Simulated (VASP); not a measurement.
# LaBiSe2O (P4/nmm) in VASP: single point with PBEsol

Aim: the single point of LaBiSe2O with PBEsol.

Program: VASP 6.6.1. These are calculated values, not measurements. Logs are shortened: lines on timing, memory, paths and dates and some standing lists are left out, and cuts for length are marked.

### 1 The cell of the first run

It takes space group P4/nmm (No. 129, tetragonal). The conventional cell has a = 4.094 Å, b = 4.094 Å, c = 14.609 Å, α = 90.00°, β = 90.00°, γ = 90.00°. Within 3.1 Å of La (site symmetry 4mm) lie 4 O at 2.38 Å. Bi (site symmetry 4mm) has 6 Se at 2.64 to 3.38 Å within 3.5 Å. Se (site symmetry 4mm) has 1 Bi at 2.64 Å and 4 La at 3.27 Å and 4 O at 3.41 Å within 3.5 Å. Se (site symmetry 4mm) has 5 Bi at 2.94 to 3.38 Å within 3.9 Å. Within 3.1 Å of O (site symmetry -4m2) lie 4 La at 2.38 Å and 4 O at 2.90 Å.

### 2 Single point, PBEsol

The input, INCAR:

```
SYSTEM = LaBiSe2O
PREC = Accurate
ENCUT = 520
EDIFF = 1E-6
ISMEAR = 0
SIGMA = 0.01
LREAL = .False.
LASPH = .True.
NELM = 80
ALGO = Normal
ISIF = 2
LWAVE = .False.
LCHARG = .False.
GGA = PS
NBANDS = 55
```

The input, KPOINTS:

```
Automatic mesh
0
Gamma
  6 6 2
  0 0 0
```

The input, POSCAR:

```
LaBiSe2O
1.0
    4.0942318037      0.0000000000      0.0000000000
    0.0000000000      4.0942318037      0.0000000000
    0.0000000000      0.0000000000     14.6086704508
La Bi Se O
2 2 4 2
Direct
    0.0000000000      0.5000000000      0.9174089421
    0.5000000000      0.0000000000      0.0825910579
    0.0000000000      0.5000000000      0.3671703022
    0.5000000000      0.0000000000      0.6328296978
    0.0000000000      0.5000000000      0.1865800163
    0.5000000000      0.0000000000      0.8134199837
    0.0000000000      0.5000000000      0.5984938944
    0.5000000000      0.0000000000      0.4015061056
    0.0000000000      0.0000000000      0.0000000000
    0.5000000000      0.5000000000      0.0000000000
```

Potentials or basis: VASP PAW PBE potentials, release 64 (La, Bi_d, Se, O).

On the command line:

```console
$ cat potpaw_PBE.64/La/POTCAR potpaw_PBE.64/Bi_d/POTCAR potpaw_PBE.64/Se/POTCAR potpaw_PBE.64/O/POTCAR > POTCAR
$ mpirun -np 1 vasp_std > vasp.out
```

OUTCAR:

```text
SYSTEM = LaBiSe2O
   PREC = Accurate
   ENCUT = 520
   EDIFF = 1E-6
   ISMEAR = 0
   LREAL = .False.
   LASPH = .True.
   NELM = 80
   ISIF = 2
   GGA = PS

 ion  position               nearest neighbor table
   1  0.000  0.500  0.917-   9 2.38  10 2.38   9 2.38  10 2.38
   2  0.500  0.000  0.083-   9 2.38  10 2.38  10 2.38   9 2.38
   3  0.000  0.500  0.367-   5 2.64   8 2.94   8 2.94   8 2.94   8 2.94
   4  0.500  0.000  0.633-   6 2.64   7 2.94   7 2.94   7 2.94   7 2.94
   5  0.000  0.500  0.187-   3 2.64
   6  0.500  0.000  0.813-   4 2.64
   7  0.000  0.500  0.598-   4 2.94   4 2.94   4 2.94   4 2.94
   8  0.500  0.000  0.402-   3 2.94   3 2.94   3 2.94   3 2.94
   9  0.000  0.000  0.000-   1 2.38   2 2.38   1 2.38   2 2.38
  10  0.500  0.500  0.000-   1 2.38   2 2.38   2 2.38   1 2.38

  LATTYP: Found a simple tetragonal cell.
 ALAT       =     4.0942318037
 C/A-ratio  =     3.5681102466

  Lattice vectors:

 A1 = (   4.0942318037,   0.0000000000,   0.0000000000)
 A2 = (   0.0000000000,   4.0942318037,   0.0000000000)
 A3 = (   0.0000000000,   0.0000000000,  14.6086704508)

Analysis of symmetry for initial positions (statically):
=====================================================================
 Subroutine PRICEL returns:
 Original cell was already a primitive cell.

 Routine SETGRP: Setting up the symmetry group for a
 simple tetragonal supercell.

 Subroutine GETGRP returns: Found 16 space group operations
 (whereof  8 operations were pure point group operations)
 out of a pool of 16 trial point group operations.

The static configuration has the point symmetry D_2d.
 The point group associated with its full space group is D_4h.

Analysis of symmetry for dynamics (positions and initial velocities):
=====================================================================
 Subroutine PRICEL returns:
 Original cell was already a primitive cell.

 Routine SETGRP: Setting up the symmetry group for a
 simple tetragonal supercell.

 Subroutine GETGRP returns: Found 16 space group operations
 (whereof  8 operations were pure point group operations)
 out of a pool of 16 trial point group operations.

The dynamic configuration has the point symmetry D_2d.
 The point group associated with its full space group is D_4h.

 Subroutine INISYM returns: Found 16 space group operations
 (whereof  8 operations are pure point group operations),
 and found     1 'primitive' translations

----------------------------------------------------------------------------------------

                                     Primitive cell

  volume of cell :     244.8813

  direct lattice vectors                    reciprocal lattice vectors
     4.094231804  0.000000000  0.000000000     0.244246063  0.000000000  0.000000000
     0.000000000  4.094231804  0.000000000     0.000000000  0.244246063  0.000000000
     0.000000000  0.000000000 14.608670451     0.000000000  0.000000000  0.068452499

  length of vectors
     4.094231804  4.094231804 14.608670451     0.244246063  0.244246063  0.068452499

  position of ions in fractional coordinates (direct lattice)
     0.000000000  0.500000000  0.917408942
     0.500000000  0.000000000  0.082591058
     0.000000000  0.500000000  0.367170302
     0.500000000  0.000000000  0.632829698
     0.000000000  0.500000000  0.186580016
     0.500000000  0.000000000  0.813419984
     0.000000000  0.500000000  0.598493894
     0.500000000  0.000000000  0.401506106
     0.000000000  0.000000000  0.000000000
     0.500000000  0.500000000  0.000000000

  ion indices of the primitive-cell ions
   primitive index   ion index
                 1           1
                 2           2
                 3           3
                 4           4
                 5           5
                 6           6
                 7           7
                 8           8
                 9           9
                10          10

----------------------------------------------------------------------------------------

 KPOINTS: Automatic mesh

Automatic generation of k-mesh.
 Grid dimensions read from file:
 generate k-points for:    6    6    2

 Generating k-lattice:

  Cartesian coordinates                     Fractional coordinates (reciprocal lattice)
     0.040707677  0.000000000  0.000000000     0.166666667  0.000000000  0.000000000
     0.000000000  0.040707677  0.000000000     0.000000000  0.166666667  0.000000000
     0.000000000  0.000000000  0.034226250     0.000000000  0.000000000  0.500000000

  Length of vectors
     0.040707677  0.040707677  0.034226250

  Shift w.r.t. Gamma in fractional coordinates (k-lattice)
     0.000000000  0.000000000  0.000000000

 Subroutine IBZKPT returns following result:
 ===========================================

 Found     20 irreducible k-points:

 Following reciprocal coordinates:
            Coordinates               Weight
  0.000000  0.000000  0.000000      1.000000
  0.166667  0.000000  0.000000      4.000000
  0.333333  0.000000  0.000000      4.000000
  0.500000  0.000000  0.000000      2.000000
  0.166667  0.166667  0.000000      4.000000
  0.333333  0.166667  0.000000      8.000000
[... 12 lines left out ...]
  0.500000  0.333333  0.500000      4.000000
  0.500000  0.500000  0.500000      1.000000
   k-points           NKPTS =     20   k-points in BZ     NKDIM =     20   number of bands    NBANDS=     55
   number of dos      NEDOS =    301   number of ions     NIONS =     10
   total plane-waves  NPLWV = 100800
   dimension x,y,z NGX =    30 NGY =   30 NGZ =  112
   dimension x,y,z NGXF=    60 NGYF=   60 NGZF=  224
   ions per type =               2   2   4   2
   NGX,Y,Z   is equivalent  to a cutoff of  12.18, 12.18, 12.75 a.u.
   NGXF,Y,Z  is equivalent  to a cutoff of  24.36, 24.36, 25.49 a.u.
 SYSTEM =  LaBiSe2O
   PREC   = accura    normal or accurate (medium, high low for compatibility)
   ISTART =      0    job   : 0-new  1-cont  2-samecut
   ICHARG =      2    charge: 1-file 2-atom 10-const
   ISPIN  =      1    spin polarized calculation?
   LNONCOLLINEAR =      F non collinear calculations
   LSORBIT =      F    spin-orbit coupling
   LASPH  =      T    aspherical Exc in radial PAW
   ENCUT  =  520.0 eV  38.22 Ry    6.18 a.u.   7.61  7.61 27.16*2*pi/ulx,y,z
   NELM   =     80;   NELMIN=  2; NELMDL= -5     # of ELM steps
   EDIFF  = 0.1E-05   stopping-criterion for ELM
   LREAL  =      F    real-space projection
   EDIFFG = 0.1E-04   stopping-criterion for IOM
   NSW    =      0    number of steps for IOM
   IBRION =     -1    ionic relax: 0-MD 1-quasi-New 2-CG
   NFREE  =      0    steps in history (QN), initial steepest desc. (CG)
   ISIF   =      2    stress and relaxation
   ISYM   =      2    0-nonsym 1-usesym 2-fastsym
   POTIM  = 0.5000    time-step for ionic-motion
   TEBEG  =    0.0;   TEEND  =   0.0 temperature during run
   PSTRESS=    0.0 pullay stress
   NELECT =      88.0000    total number of electrons
   NUPDOWN=      -1.0000    fix difference up-down
   EMIN   =  10.00;   EMAX   =-10.00  energy-range for DOS
   EFERMI =   0.00;   METHOD = LEGACY
   ISMEAR =     0;   SIGMA  =   0.01  broadening in eV -4-tet -1-fermi 0-gaus
   EFERMI_NEDOS =   21; number of points for ismear=-14 and -15
   IALGO  =     38    algorithm
   IMIX   =      4    mixing-type and parameters
     AMIX     =   0.40;   BMIX     =  1.00
     AMIX_MAG =   1.60;   BMIX_MAG =  1.00
  volume/ion in A,a.u.               =      24.49       165.25
  Fermi-wavevector in a.u.,A,eV,Ry     =   1.163904  2.199460 18.431442  1.354673
  Thomas-Fermi vector in A             =   2.300448
   LORBIT       =      0    0 simple, 1 ext, 2 COOP (PROOUT), +10 PAW based schemes
   GGA     = PS    functional components
   LHFCALC =     F    Hartree Fock is set to
   AEXX    =    0.0000 exact exchange contribution
   IVDW    =     0    specifies the selected vdW correction
   LEPSILON=     F    determine dielectric tensor
   LRPA    =     F    only Hartree local field effects (RPA)
 non-spin polarized calculation
 Gauss-broadening in eV      SIGMA  =   0.01
  energy-cutoff  :      520.00
  volume of cell :      244.88
 maximum number of plane-waves:      6622
   NGX = 15   NGY = 15   NGZ = 55

 number of electron      87.9999999 magnetization

 Free energy of the ion-electron system (eV)
  ---------------------------------------------------
  ext. energy  EPLUGINS =         0.00000000
  ---------------------------------------------------
  free energy    TOTEN  =       -62.65070643 eV

  energy without entropy =      -62.65070643  energy(sigma->0) =      -62.65070643

 E-fermi :   4.9472     XC(G=0):  -9.8671

 val. band max:        4.8837184920   @ k =   0.0000   0.0000   0.0000
 cond. band min:       5.6184679747   @ k =   0.5000   0.0000   0.0000
 fundamental gap:      0.7347494827
 Fermi energy:         4.9472356921

 k-point     1 :       0.0000    0.0000    0.0000
  band No.  band energies     occupation
      1     -25.8543      2.00000
      2     -25.6321      2.00000
      3     -17.9060      2.00000
      4     -17.9055      2.00000
      5     -17.8815      2.00000
      6     -17.8810      2.00000
[... 47 lines left out ...]
     54       9.2408      0.00000
     55       9.2572      0.00000

 k-point     2 :       0.1667    0.0000    0.0000
  band No.  band energies     occupation
      1     -25.8284      2.00000
      2     -25.6352      2.00000
      3     -17.9008      2.00000
      4     -17.9003      2.00000
      5     -17.8850      2.00000
      6     -17.8847      2.00000
[... 47 lines left out ...]
     54       9.1604      0.00000
     55       9.1697      0.00000
[... 984 lines left out ...]
     54       9.2398      0.00000
     55       9.3274      0.00000

 k-point    20 :       0.5000    0.5000    0.5000
  band No.  band energies     occupation
      1     -25.6506      2.00000
      2     -25.6506      2.00000
      3     -17.9207      2.00000
      4     -17.9207      2.00000
      5     -17.8614      2.00000
      6     -17.8614      2.00000
[... 47 lines left out ...]
     54       9.2754      0.00000
     55       9.3453      0.00000

------------------------ aborting loop because EDIFF is reached ----------------------------------------

  FORCE on cell =-STRESS in cart. coord.  units (eV):
  Direction    XX          YY          ZZ          XY          YZ          ZX
  --------------------------------------------------------------------------------------
  -------------------------------------------------------------------------------------
  Total       -0.1058557     -0.1058557     -0.0367526      0.0000000      0.0000000     -0.0000000
  in kB       -0.6925791     -0.6925791     -0.2404600      0.0000000      0.0000000     -0.0000000
  external PRESSURE =      -0.5418727 kB  Pullay stress =       0.0000000 kB

 VOLUME and BASIS-vectors are now :
 -----------------------------------------------------------------------------
  energy-cutoff  :      520.00
  volume of cell :      244.88
      direct lattice vectors                 reciprocal lattice vectors
     4.094231804  0.000000000  0.000000000     0.244246063  0.000000000  0.000000000
     0.000000000  4.094231804  0.000000000     0.000000000  0.244246063  0.000000000
     0.000000000  0.000000000 14.608670451     0.000000000  0.000000000  0.068452499

 POSITION                                       TOTAL-FORCE (eV/Angst)
 -----------------------------------------------------------------------------------
      0.00000      2.04712     13.40212         0.000000     -0.000000      0.009725
      2.04712      0.00000      1.20655         0.000000      0.000000     -0.009725
      0.00000      2.04712      5.36387        -0.000000     -0.000000      0.017531
      2.04712      0.00000      9.24480         0.000000     -0.000000     -0.017531
      0.00000      2.04712      2.72569         0.000000      0.000000     -0.016885
      2.04712      0.00000     11.88298         0.000000     -0.000000      0.016885
      0.00000      2.04712      8.74320         0.000000     -0.000000     -0.002203
      2.04712      0.00000      5.86547         0.000000      0.000000      0.002203
      0.00000      0.00000      0.00000         0.000000     -0.000000      0.000000
      2.04712      2.04712      0.00000        -0.000000      0.000000      0.000000
 -----------------------------------------------------------------------------------
    total drift:                                0.000000      0.000000      0.000000

  FREE ENERGIE OF THE ION-ELECTRON SYSTEM (eV)
  ---------------------------------------------------
  free  energy   TOTEN  =       -62.6507064294 eV

  energy  without entropy=      -62.6507064294  energy(sigma->0) =      -62.65070643
```

It took 8.4 min on 1 thread of Intel Xeon Platinum 8259CL at 2.50GHz (Skylake/Cascade Lake), shared host; peak memory 0.49 GiB.

What came out:

* Free energy: -62.6507 eV
* Pressure: -0.1 GPa
* Largest force: 0.018 eV/Å
* Band gap on the k mesh: 0.73 eV (least direct gap 0.84 eV)

Forces in eV/Å, atoms in the order of the input:
```
La   0.000  0.000  0.010
La   0.000  0.000 -0.010
Bi   0.000  0.000  0.018
Bi   0.000  0.000 -0.018
Se   0.000  0.000 -0.017
Se   0.000  0.000  0.017
Se   0.000  0.000 -0.002
Se   0.000  0.000  0.002
O    0.000  0.000  0.000
O    0.000  0.000  0.000
```

Levels at points of the mesh, in eV from the valence-band top:
```csv
k point,band 41,band 42,band 43,band 44,band 45,band 46,band 47,band 48
"(0.00, 0.00, 0.00)",-0.32,-0.32,0.00,0.00,2.98,3.15,3.60,3.71
"(0.50, 0.00, 0.00)",-0.65,-0.65,-0.10,-0.10,0.73,0.73,1.14,1.14
"(0.50, 0.50, 0.00)",-1.55,-1.55,-0.85,-0.85,3.15,3.15,3.52,3.52
"(0.00, 0.00, 0.50)",-0.29,-0.29,-0.02,-0.02,2.70,3.16,3.38,3.67
"(0.50, 0.00, 0.50)",-0.65,-0.65,-0.10,-0.10,0.74,0.74,1.14,1.14
"(0.50, 0.50, 0.50)",-1.55,-1.55,-0.91,-0.91,3.07,3.07,3.54,3.54
```

Caveat: the PAW data sets were made with another functional, which shifts forces and pressure a little; spin-orbit coupling is left out, which moves the levels of the heavy elements. A k mesh can miss the band edges.
